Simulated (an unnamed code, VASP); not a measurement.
## K2S (Fm-3m): VASP beside the unnamed code

Wanted: the spread between two codes on one cell, functional and k mesh. The cell is taken from a series of runs on this material, whose earlier steps may have relaxed, scaled, displaced or heated it; both programs get it as it stands.

Main program and level: unnamed code; plane waves, with VASP 6.6.1 beside it; PBE0.

## Step 1: The structure

Symmetry: Fm-3m, No. 225, cubic system. Conventional cell: a = 7.335 Å, b = 7.335 Å, c = 7.335 Å, α = 90.00°, β = 90.00°, γ = 90.00°. Nearest to K lie 4 S at 3.18 Å. S has 8 K at 3.18 Å nearest. Farther neighbours and most contacts between anions are not listed.

As a file:

```
K S
1.0
     0.00000    3.66742    3.66742
     3.66742    0.00000    3.66742
     3.66742    3.66742    0.00000
K S
2 1
Direct
  0.75000 0.75000 0.75000
  0.25000 0.25000 0.25000
  0.00000 0.00000 0.00000
```

## Step 2: VASP: single point, PBE0

A single point takes one fixed geometry, so differences don't come from the geometry; what else differs is listed under the comparison.

Lines of VASP's logs that name or quote its potential files are left out.

The run reads the wave functions of an earlier VASP run, which isn't shown here.

INCAR reads:

```
SYSTEM = K2S
PREC = Accurate
ENCUT = 400
EDIFF = 1E-06
NELM = 100
ISMEAR = 0
SIGMA = 0.01
LREAL = .FALSE.
ALGO = Normal
LHFCALC = .TRUE.
AEXX = 0.25
GGA = PE
LASPH = .TRUE.
NBANDS = 18
PRECFOCK = Fast
LORBIT = 11
LWAVE = .FALSE.
LCHARG = .FALSE.
NCORE = 4
ISIF = 2
```

POSCAR reads:

```
K2S
1.0
    0.0000000000      3.6674175000      3.6674175000
    3.6674175000      0.0000000000      3.6674175000
    3.6674175000      3.6674175000      0.0000000000
K S
2 1
Direct
    0.7500000000      0.7500000000      0.7500000000
    0.2500000000      0.2500000000      0.2500000000
    0.0000000000      0.0000000000      0.0000000000
```

KPOINTS reads:

```
Automatic mesh
0
Gamma
2 2 2
0 0 0
```

Potentials, in the order of the species: K_sv and S (PBE family, release 64).

Command:

```
mpirun -np 4 vasp_std
```

Numbers of over 12 decimals in the logs are rounded to 6 here.

Output:

```text
[banner, memory and clock lines left out]
running    4 mpi-ranks, on    1 nodes
 distrk:  each k-point on    4 cores,    1 groups
 distr:  one band on    4 cores,    1 groups

 POSCAR found type information on POSCAR K S
 POSCAR found :  2 types and       3 ions
 LDA part: xc-table for (Slater+PW92), standard interpolation
 found WAVECAR, reading the header
 POSCAR, INCAR and KPOINTS ok, starting setup
 FFT: planning ... GRIDC
 FFT: planning ... GRID_SOFT
 FFT: planning ... GRID
 reading WAVECAR
 the WAVECAR file was read successfully
 initial charge from wavefunction
 entering main loop
       N       E                     dE             d eps       ncg     rms          rms(c)
DAV:   1    -0.117963784178E+02   -0.11796E+02   -0.30998E-01   108   0.453E+00    0.178E+00
DAV:   2    -0.118008218505E+02   -0.44434E-02   -0.20054E-02   146   0.659E-01    0.123E+00
DAV:   3    -0.118002835076E+02    0.53834E-03   -0.93772E-04   124   0.225E-01    0.693E-01
DAV:   4    -0.118001072915E+02    0.17622E-03   -0.46542E-04   142   0.122E-01    0.384E-01
DAV:   5    -0.118000758672E+02    0.31424E-04   -0.10579E-04   188   0.528E-02    0.213E-01
DAV:   6    -0.118000654918E+02    0.10375E-04   -0.14844E-05   132   0.219E-02    0.120E-01
DAV:   7    -0.118000634139E+02    0.20779E-05   -0.55118E-06   100   0.135E-02    0.671E-02
DAV:   8    -0.118000640400E+02   -0.62609E-06   -0.23332E-06    92   0.987E-03
   1 F= -.11800064E+02 E0= -.11800064E+02  d E =-.457427E-46
```

Hardware: 4 MPI ranks of Intel Xeon 6975P-C (Granite Rapids), shared host.

OUTCAR, selected parts (step 2):

```text
ion  position               nearest neighbor table
   1  0.750  0.750  0.750-   3 3.18   3 3.18   3 3.18   3 3.18   2 3.67   2 3.67   2 3.67   2 3.67
                             2 3.67   2 3.67
   2  0.250  0.250  0.250-   3 3.18   3 3.18   3 3.18   3 3.18   1 3.67   1 3.67   1 3.67   1 3.67
                             1 3.67   1 3.67
   3  0.000  0.000  0.000-   1 3.18   1 3.18   2 3.18   2 3.18   1 3.18   1 3.18   2 3.18   2 3.18

  LATTYP: Found a face centered cubic cell.
 ALAT       =     7.3348350000

 Subroutine GETGRP returns: Found 48 space group operations
 (whereof 48 operations were pure point group operations)

The static configuration has the point symmetry O_h .

 Found      3 irreducible k-points:

   k-points           NKPTS =      3   k-points in BZ     NKDIM =      8   number of bands    NBANDS=     18

   dimension x,y,z NGX =    36 NGY =   36 NGZ =   36
   dimension x,y,z NGXF=    72 NGYF=   72 NGZF=   72

   ENCUT  =  400.0 eV  29.40 Ry    5.42 a.u.   8.46  8.46  8.46*2*pi/ulx,y,z

   NELECT =      24.0000    total number of electrons

 k-points in reciprocal lattice and weights: Automatic mesh
   0.00000000  0.00000000  0.00000000       0.125
   0.50000000  0.00000000  0.00000000       0.500
   0.50000000  0.50000000  0.00000000       0.375

  exchange ACFDT corr.  =         0.00000000  see jH, gK, PRB 81, 115126

 average (electrostatic) potential at core
       1 -31.4553       2 -31.4553       3 -84.6989

 E-fermi :  -1.2415

 k-point     1 :       0.0000    0.0000    0.0000
  band No.  band energies     occupation
    ...
      8     -14.8838      2.00000
      9     -11.9552      2.00000
     10      -1.5581      2.00000
     11      -1.5581      2.00000
     12      -1.5580      2.00000
     13       2.8511      0.00000
     14       6.1562      0.00000
     15       6.1562      0.00000
     16       8.3211      0.00000
     17       8.3211      0.00000
    ...

 k-point     2 :       0.5000    0.0000    0.0000
  band No.  band energies     occupation
    ...
      8     -15.0175      2.00000
      9     -11.6972      2.00000
     10      -1.9887      2.00000
     11      -1.4174      2.00000
     12      -1.4174      2.00000
     13       5.2289      0.00000
     14       5.6770      0.00000
     15       6.4521      0.00000
     16       6.4521      0.00000
     17       8.4885      0.00000
    ...

 k-point     3 :       0.5000    0.5000    0.0000
  band No.  band energies     occupation
    ...
      8     -14.8073      2.00000
      9     -11.6401      2.00000
     10      -2.1301      2.00000
     11      -1.3421      2.00000
     12      -1.3421      2.00000
     13       3.8955      0.00000
     14       5.9740      0.00000
     15       7.4393      0.00000
     16       7.4906      0.00000
     17       8.4079      0.00000
    ...

  Total        0.4114704      0.4114704      0.4114704      0.0000000      0.0000000      0.0000000
  in kB        6.6824866      6.6824866      6.6824866      0.0000000      0.0000000      0.0000000
  external PRESSURE =       6.6824866 kB  Pullay stress =       0.0000000 kB

  energy-cutoff  :      400.00
  volume of cell :       98.65
      direct lattice vectors                 reciprocal lattice vectors
     0.000000000  3.667417500  3.667417500    -0.136335719  0.136335719  0.136335719
     3.667417500  0.000000000  3.667417500     0.136335719 -0.136335719  0.136335719
     3.667417500  3.667417500  0.000000000     0.136335719  0.136335719 -0.136335719

 POSITION                                       TOTAL-FORCE (eV/Angst)
 -----------------------------------------------------------------------------------
      5.50113      5.50113      5.50113        -0.000000      0.000000     -0.000000
      1.83371      1.83371      1.83371         0.000000     -0.000000      0.000000
      0.00000      0.00000      0.00000        -0.000000      0.000000      0.000000
 -----------------------------------------------------------------------------------
    total drift:                                0.000005      0.000007      0.000001

  FREE ENERGIE OF THE ION-ELECTRON SYSTEM (eV)
  ---------------------------------------------------
  free  energy   TOTEN  =       -11.8000640400 eV

  energy  without entropy=      -11.8000640400  energy(sigma->0) =      -11.80006404

 total charge
# of ion       s       p       d       tot
------------------------------------------
    1        1.964   5.623   0.032   7.619
    2        1.964   5.623   0.032   7.619
    3        1.303   2.434   0.000   3.737
--------------------------------------------------
tot          5.231  13.681   0.064  18.976
```

The k-mesh is coarse for unscreened exact exchange, which converges slowly with it.

## Step 3: unnamed code: single point, PBE0

The unnamed code runs on its default PAW (the set named soft_2) files.

The same cell, functional and mesh now go to the unnamed code.

input.yaml reads:

```yaml
crystal:
  lattice:
    - [0.0, 3.6674175, 3.6674175]
    - [3.6674175, 0.0, 3.6674175]
    - [3.6674175, 3.6674175, 0.0]
  atoms:
    - { symbol: K, position: [0.75, 0.75, 0.75] }
    - { symbol: K, position: [0.25, 0.25, 0.25] }
    - { symbol: S, position: [0.0, 0.0, 0.0] }
basis:
  ecutwfc: 420.0
  ecutrho_ratio: 4
  xc_grid: 2
  fft_grid_basis: typed
  precision: f64
kpoints:
  mp_grid: { grid: [2, 2, 2] }
  band_path: { path: [VBM, CBM], npoints: 1 }
hamiltonian:
  xc: pbe0
  pseudopotentials: { kind: paw }
scf:
  max_iter: 100
  occupations: { method: fixed }
output:
  forces: true
checkpoint:
  write: "../host.hyb.run"
  compress: false
  write_wavefunctions: true
  write_every: 100000
```

Command:

```
dft run input.yaml --threads 4 --pin off --max-ram 9420MiB --backend cpu --events-out ev --progress --plain --runs-dir out
```

Output:

```text
Engine: dft, aarch64-unknown-linux-gnu
Pseudopotentials: kind: paw
Pseudopotential: K, paw, valence charge 9, recommended cutoff 420 eV (normal), K.paw
Pseudopotential: S, paw, valence charge 6, recommended cutoff 420 eV (normal), S.paw
Functional definition: PBE0
  parameter a = 0.25
  parameter kappa = 0.804
  parameter beta = 0.066725
  exchange = (1 - a)*pbe_x(kappa = kappa, mu = beta*pi^2/3) + a*exact_x
  correlation = pbe_c(beta = beta)
davidson cushion auto → on  (no smearing: the cushion is to keep the highest requested band from converging to the state above it; pin scf.eigensolver.cushion to override)
Crystal: 3 atoms, lattice volume = 98.653 Å³
Basis set: ecut = 420 eV, 1917 PW (Γ), exchange–correlation on 72×72×72 points (8 copies of the dense FFT grid, shifted against one another)
Bands: 16, of which v1, the nominal top of the filled ones, is band 12 counted from 1 (11 counted from 0)
Symmetry: 48 space group operations
Space group: Fm-3m (ITA 225), of the structure as read, at distance tolerance 4.6e-5 Å
k-points: 3 of 8
Non-local potential: K, projectors of the file, l = 0: 3, l = 1: 2, l = 2: 2
Non-local potential: S, projectors of the file, l = 0: 2, l = 1: 2, l = 2: 2
PAW form: soft (Blöchl's): semilocal exchange-correlation on the pseudo side does not see the compensation charge
PAW frozen core: K, regenerated for the run's functional, and the local potential with it (the file was generated under x = pbe(κ = 0.804, μ = 0.219515), c = pbe(β = 0.066725))
PAW frozen core: S, regenerated for the run's functional, and the local potential with it (the file was generated under x = pbe(κ = 0.804, μ = 0.219515), c = pbe(β = 0.066725))
PAW one-centre angular grid: K, 110 points (default); XC on 64 Gauss nodes
PAW one-centre angular grid: S, 110 points (default); XC on 64 Gauss nodes
Initial density: superposition of atomic densities (neutral atoms: chi_scale 0, normalization atom), corrected by the library's trained network
Initial wavefunctions: pseudopotential atomic-orbital guess
Functional: x = pbe(κ = 0.804, μ = 0.219515), c = pbe(β = 0.066725), warm-up for x = 0.75 pbe(κ = 0.804, μ = 0.219515) + 0.25 exact, c = pbe(β = 0.066725)
SCF iter   1: F=—  HF=-3980.757595 eV  |F-HF|=—  |Δ(HF+E_count)|=         —  Δρ=1.56e-3  dr2=6.69e-3  ethr=1.77e-3  ⟨swp⟩=14.3  Hψ=258  notcnv=0
preconditioner: auto → none  [insulator: Δε(μ)=2.466 eV  Ē_g=14.059 eV  n_scr=14 (ndim 8)  ℏωp=16.7 eV  f_vac=0.134]
SCF iter   2: F=—  HF=-3980.757549 eV  |F-HF|=—  |Δ(HF+E_count)|=   4.63e-5  Δρ=7.61e-4  dr2=6.69e-4  ethr=2.79e-5  ⟨swp⟩=6.7  Hψ=179  notcnv=0  defer=1
SCF iter   3: F=-3980.757497 eV  HF=-3980.757458 eV  |F-HF|=3.90e-5  |Δ(HF+E_count)|=   9.09e-5  Δρ=2.58e-4  dr2=7.69e-5  ethr=2.79e-6  ⟨swp⟩=4.0  Hψ=135  notcnv=0
SCF 1 stopped early in 3 iterations: F = -3980.757497 eV  dr2 = 7.69e-5
  greatest PAW one-centre occupation: 0.988 electrons in one spin orbital (limit 2), on the K atom at site 1 (counted from 0), in its partial waves of l = 0
Initial density: handed on by an earlier stage of this run
Initial wavefunctions: those handed on with the density
Functional: x = 0.75 pbe(κ = 0.804, μ = 0.219515) + 0.25 exact, c = pbe(β = 0.066725)
Frozen-core exchange: fock
SCF iter   1: F=—  HF=-3983.865854 eV  |F-HF|=—  |Δ(HF+E_count)|=         —  Δρ=2.56e-3  dr2=7.92e-3  ethr=3.20e-6  ⟨swp⟩=8.0  Hψ=260  notcnv=0
preconditioner: auto → none  [insulator: Δε(μ)=4.140 eV  Ē_g=16.651 eV  n_scr=14 (ndim 8)  ℏωp=16.7 eV  f_vac=0.138]
SCF iter   2: F=—  HF=-3983.863649 eV  |F-HF|=—  |Δ(HF+E_count)|=   2.21e-3  Δρ=1.23e-3  dr2=1.51e-3  ethr=3.20e-6  ⟨swp⟩=4.0  Hψ=167  notcnv=0
SCF iter   3: F=—  HF=-3983.868014 eV  |F-HF|=—  |Δ(HF+E_count)|=   4.37e-3  Δρ=5.58e-4  dr2=5.51e-4  ethr=3.20e-6  ⟨swp⟩=5.0  Hψ=157  notcnv=0
iter 4 solved again at ethr=3.00e-8 eV; its pass at ethr=2.19e-6 eV (dr2=7.21e-6 eV) is discarded
SCF iter   4: F=—  HF=-3983.867863 eV  |F-HF|=—  |Δ(HF+E_count)|=   1.50e-4  Δρ=6.50e-5  dr2=2.22e-5  ethr=3.00e-8  ⟨swp⟩=3.7  Hψ=250  notcnv=0
SCF iter   5: F=—  HF=-3983.867978 eV  |F-HF|=—  |Δ(HF+E_count)|=   1.15e-4  Δρ=6.58e-5  dr2=1.23e-5  ethr=2.98e-8  ⟨swp⟩=5.0  Hψ=171  notcnv=0
SCF iter   6: F=-3983.867975 eV  HF=-3983.867975 eV  |F-HF|=3.59e-9  |Δ(HF+E_count)|=   3.34e-6  Δρ=1.89e-5  dr2=8.02e-7  ethr=2.98e-8  ⟨swp⟩=3.7  Hψ=136  notcnv=0
SCF 2 stopped early in 6 iterations: F = -3983.867975 eV  dr2 = 8.02e-7
  greatest PAW one-centre occupation: 0.989 electrons in one spin orbital (limit 2), on the K atom at site 1 (counted from 0), in its partial waves of l = 0
hybrid outer 1: dexx = +5.468e-3 eV, tail = 8.72e-6 eV
Frozen-core exchange: fock
SCF iter   1: F=—  HF=-3983.868044 eV  |F-HF|=—  |Δ(HF+E_count)|=         —  Δρ=3.68e-5  dr2=3.38e-7  ethr=1.82e-7  ⟨swp⟩=3.0  Hψ=129  notcnv=0
preconditioner: auto → none  [insulator: Δε(μ)=4.127 eV  Ē_g=16.672 eV  n_scr=14 (ndim 8)  ℏωp=16.7 eV  f_vac=0.148]
SCF iter   2: F=-3983.868044 eV  HF=-3983.868044 eV  |F-HF|=9.54e-9  |Δ(HF+E_count)|=   8.44e-9  Δρ=1.58e-5  dr2=6.64e-8  ethr=1.13e-9  ⟨swp⟩=4.3  Hψ=141  notcnv=0  defer=4
SCF 3 converged in 2 iterations: F = -3983.868044 eV  dr2 = 6.64e-8
  Residual-converged pass: ⟨swp⟩=3.0  Hψ=117  notcnv=0  max |occ|·‖R‖ = 6.2e-6 eV (tolerance 6.7e-6 eV)  dr2=6.78e-8  dr2_onsite=6.83e-9  max |Δocc| = 0.0e0
hybrid outer 2: dexx = +1.900e-7 eV, tail = 1.53e-7 eV, Δε = 1.90e-3 eV (about 2.60e-4 eV left of the loop's levels)
NSCF: frozen V_eff on 16 k-points
NSCF: frozen V_eff on 16 k-points
[...]
hybrid SCF converged: 2 outer / 8 inner (+3 warm-up), last move |dexx| = 1.90e-7 eV, tail = 1.53e-7 eV
Stability not checked: this state was not tested for a lower state beside it, because the functional holds exact exchange (a hybrid, or Hartree-Fock), whose exchange loop this test does not read (fock_operator; see scf.lower_state_search)
Free energy (F): -3983.868044 eV
Frozen-core exchange: fock
Harris-Foulkes:  -3983.868044 eV  (|F-HF|=9.54e-9)
Internal energy: -3983.868044 eV  (E = F + TS)
E sigma→0 (E₀):  -3983.868044 eV
Fermi energy:    1.757215 eV
--- Per-component energies (eV) ---
  E_band       = -270.996409
  E_kinetic    = 617.147766
  E_local      = -1357.688340  (includes V_loc(G=0)·N_el)
  E_nonlocal   = 53.441905
  E_hartree    = 474.147434
  E_xc         = -284.101601
  E_vxc        = -323.162823  (∫ρ·V_xc dr)
  E_exx        = -69.424858  (= α·E_x^exact, valence–valence)
  E_paw        = -2182.625129  (= ΣΔE_a)
  E_vpaw       = -70.180829  (= ΣTr[D̂ρ^β])
  E_aug_tail   = -0.000004  (compensation charges beyond the density's cutoff)
  E_ewald      = -1234.409733
  E_core_change = -0.355472  (= ΣΔE_core)
  E_smearing   = -0.000000  (= −TS)
  E_closure    = -0.000012  (closes the sum)
  Σ components = -3983.868044   (vs F -3983.868044, Δ=-4.55e-13)
--- Forces (eV/Å), atoms counted from 1 ---
  atom   1  K     -0.00000000     0.00000000    -0.00000000
  atom   2  K      0.00000000     0.00000000     0.00000000
  atom   3  S      0.00000000    -0.00000000     0.00000000
  max |Σ_I F_I| component: 2.31e-17 eV/Å
--- Band table (eV) ---
  k-point 0: bands = [... 8 lower, -8.8771, 1.5353, 1.5353, 1.5353, 5.8841, 9.1935]
  k-point 1: bands = [... 8 lower, -8.6203, 1.1094, 1.6792, 1.6792, 8.2885, 8.7092]
  k-point 2: bands = [... 8 lower, -8.5642, 0.9658, 1.7572, 1.7572, 6.9401, 9.0068]
  guard bands above this table: 2 of the run's 16 bands. The solve was not asked for them (output.publish_guard_bands: true or output.eigenvalues: true publishes all)
```

Wall time 24 s (4 threads of Arm Neoverse V2, shared host); peak memory 0.56 GiB.

## Step 4: Differences

Known differences besides the potentials themselves: exact exchange at q = 0 is treated differently, which shows on coarse meshes; VASP keeps PBE cores, the unnamed code makes them for the functional; fixed occupations in the unnamed code, narrow Gaussian smearing in VASP; the cutoff is 420 eV in the unnamed code and 400 eV in VASP; VASP takes a coarser grid for exact exchange (PRECFOCK = Fast). Total energies have different zeros and are not compared.

Both answers:

| quantity | unnamed code | VASP | difference |
| --- | --- | --- | --- |
| gap on the k mesh (eV) | 4.127 | 4.193 | -0.066 |

A gap on the mesh is an upper bound, since the band edges may lie between its points.

## Step 5: Outcome

```
difference in gap on the k mesh (single point, PBE0) : -0.066 eV
```

The difference in gap on the k mesh is -0.066 eV (single point, PBE0), within the 0.08 eV picked in this series as the mark of a large difference. Such differences can come from data sets, numerical settings and the points named under the comparisons, not from the functional's error against experiment.

[Lines on the potential files, build, host, timing and source positions are cut from VASP's logs without a mark.]

[Logs are printed without paths, hosts, clocks, repeated set-up lines and the standing remarks that a program may print on its own settings, such as how far it seeks lower states.]

[Hosts, paths, dates, database ids (printed as entryN), source tags and the programs' standing remarks are cut or masked in the printed files.]

[VASP runs that did not converge can be left out without a line of their own.]
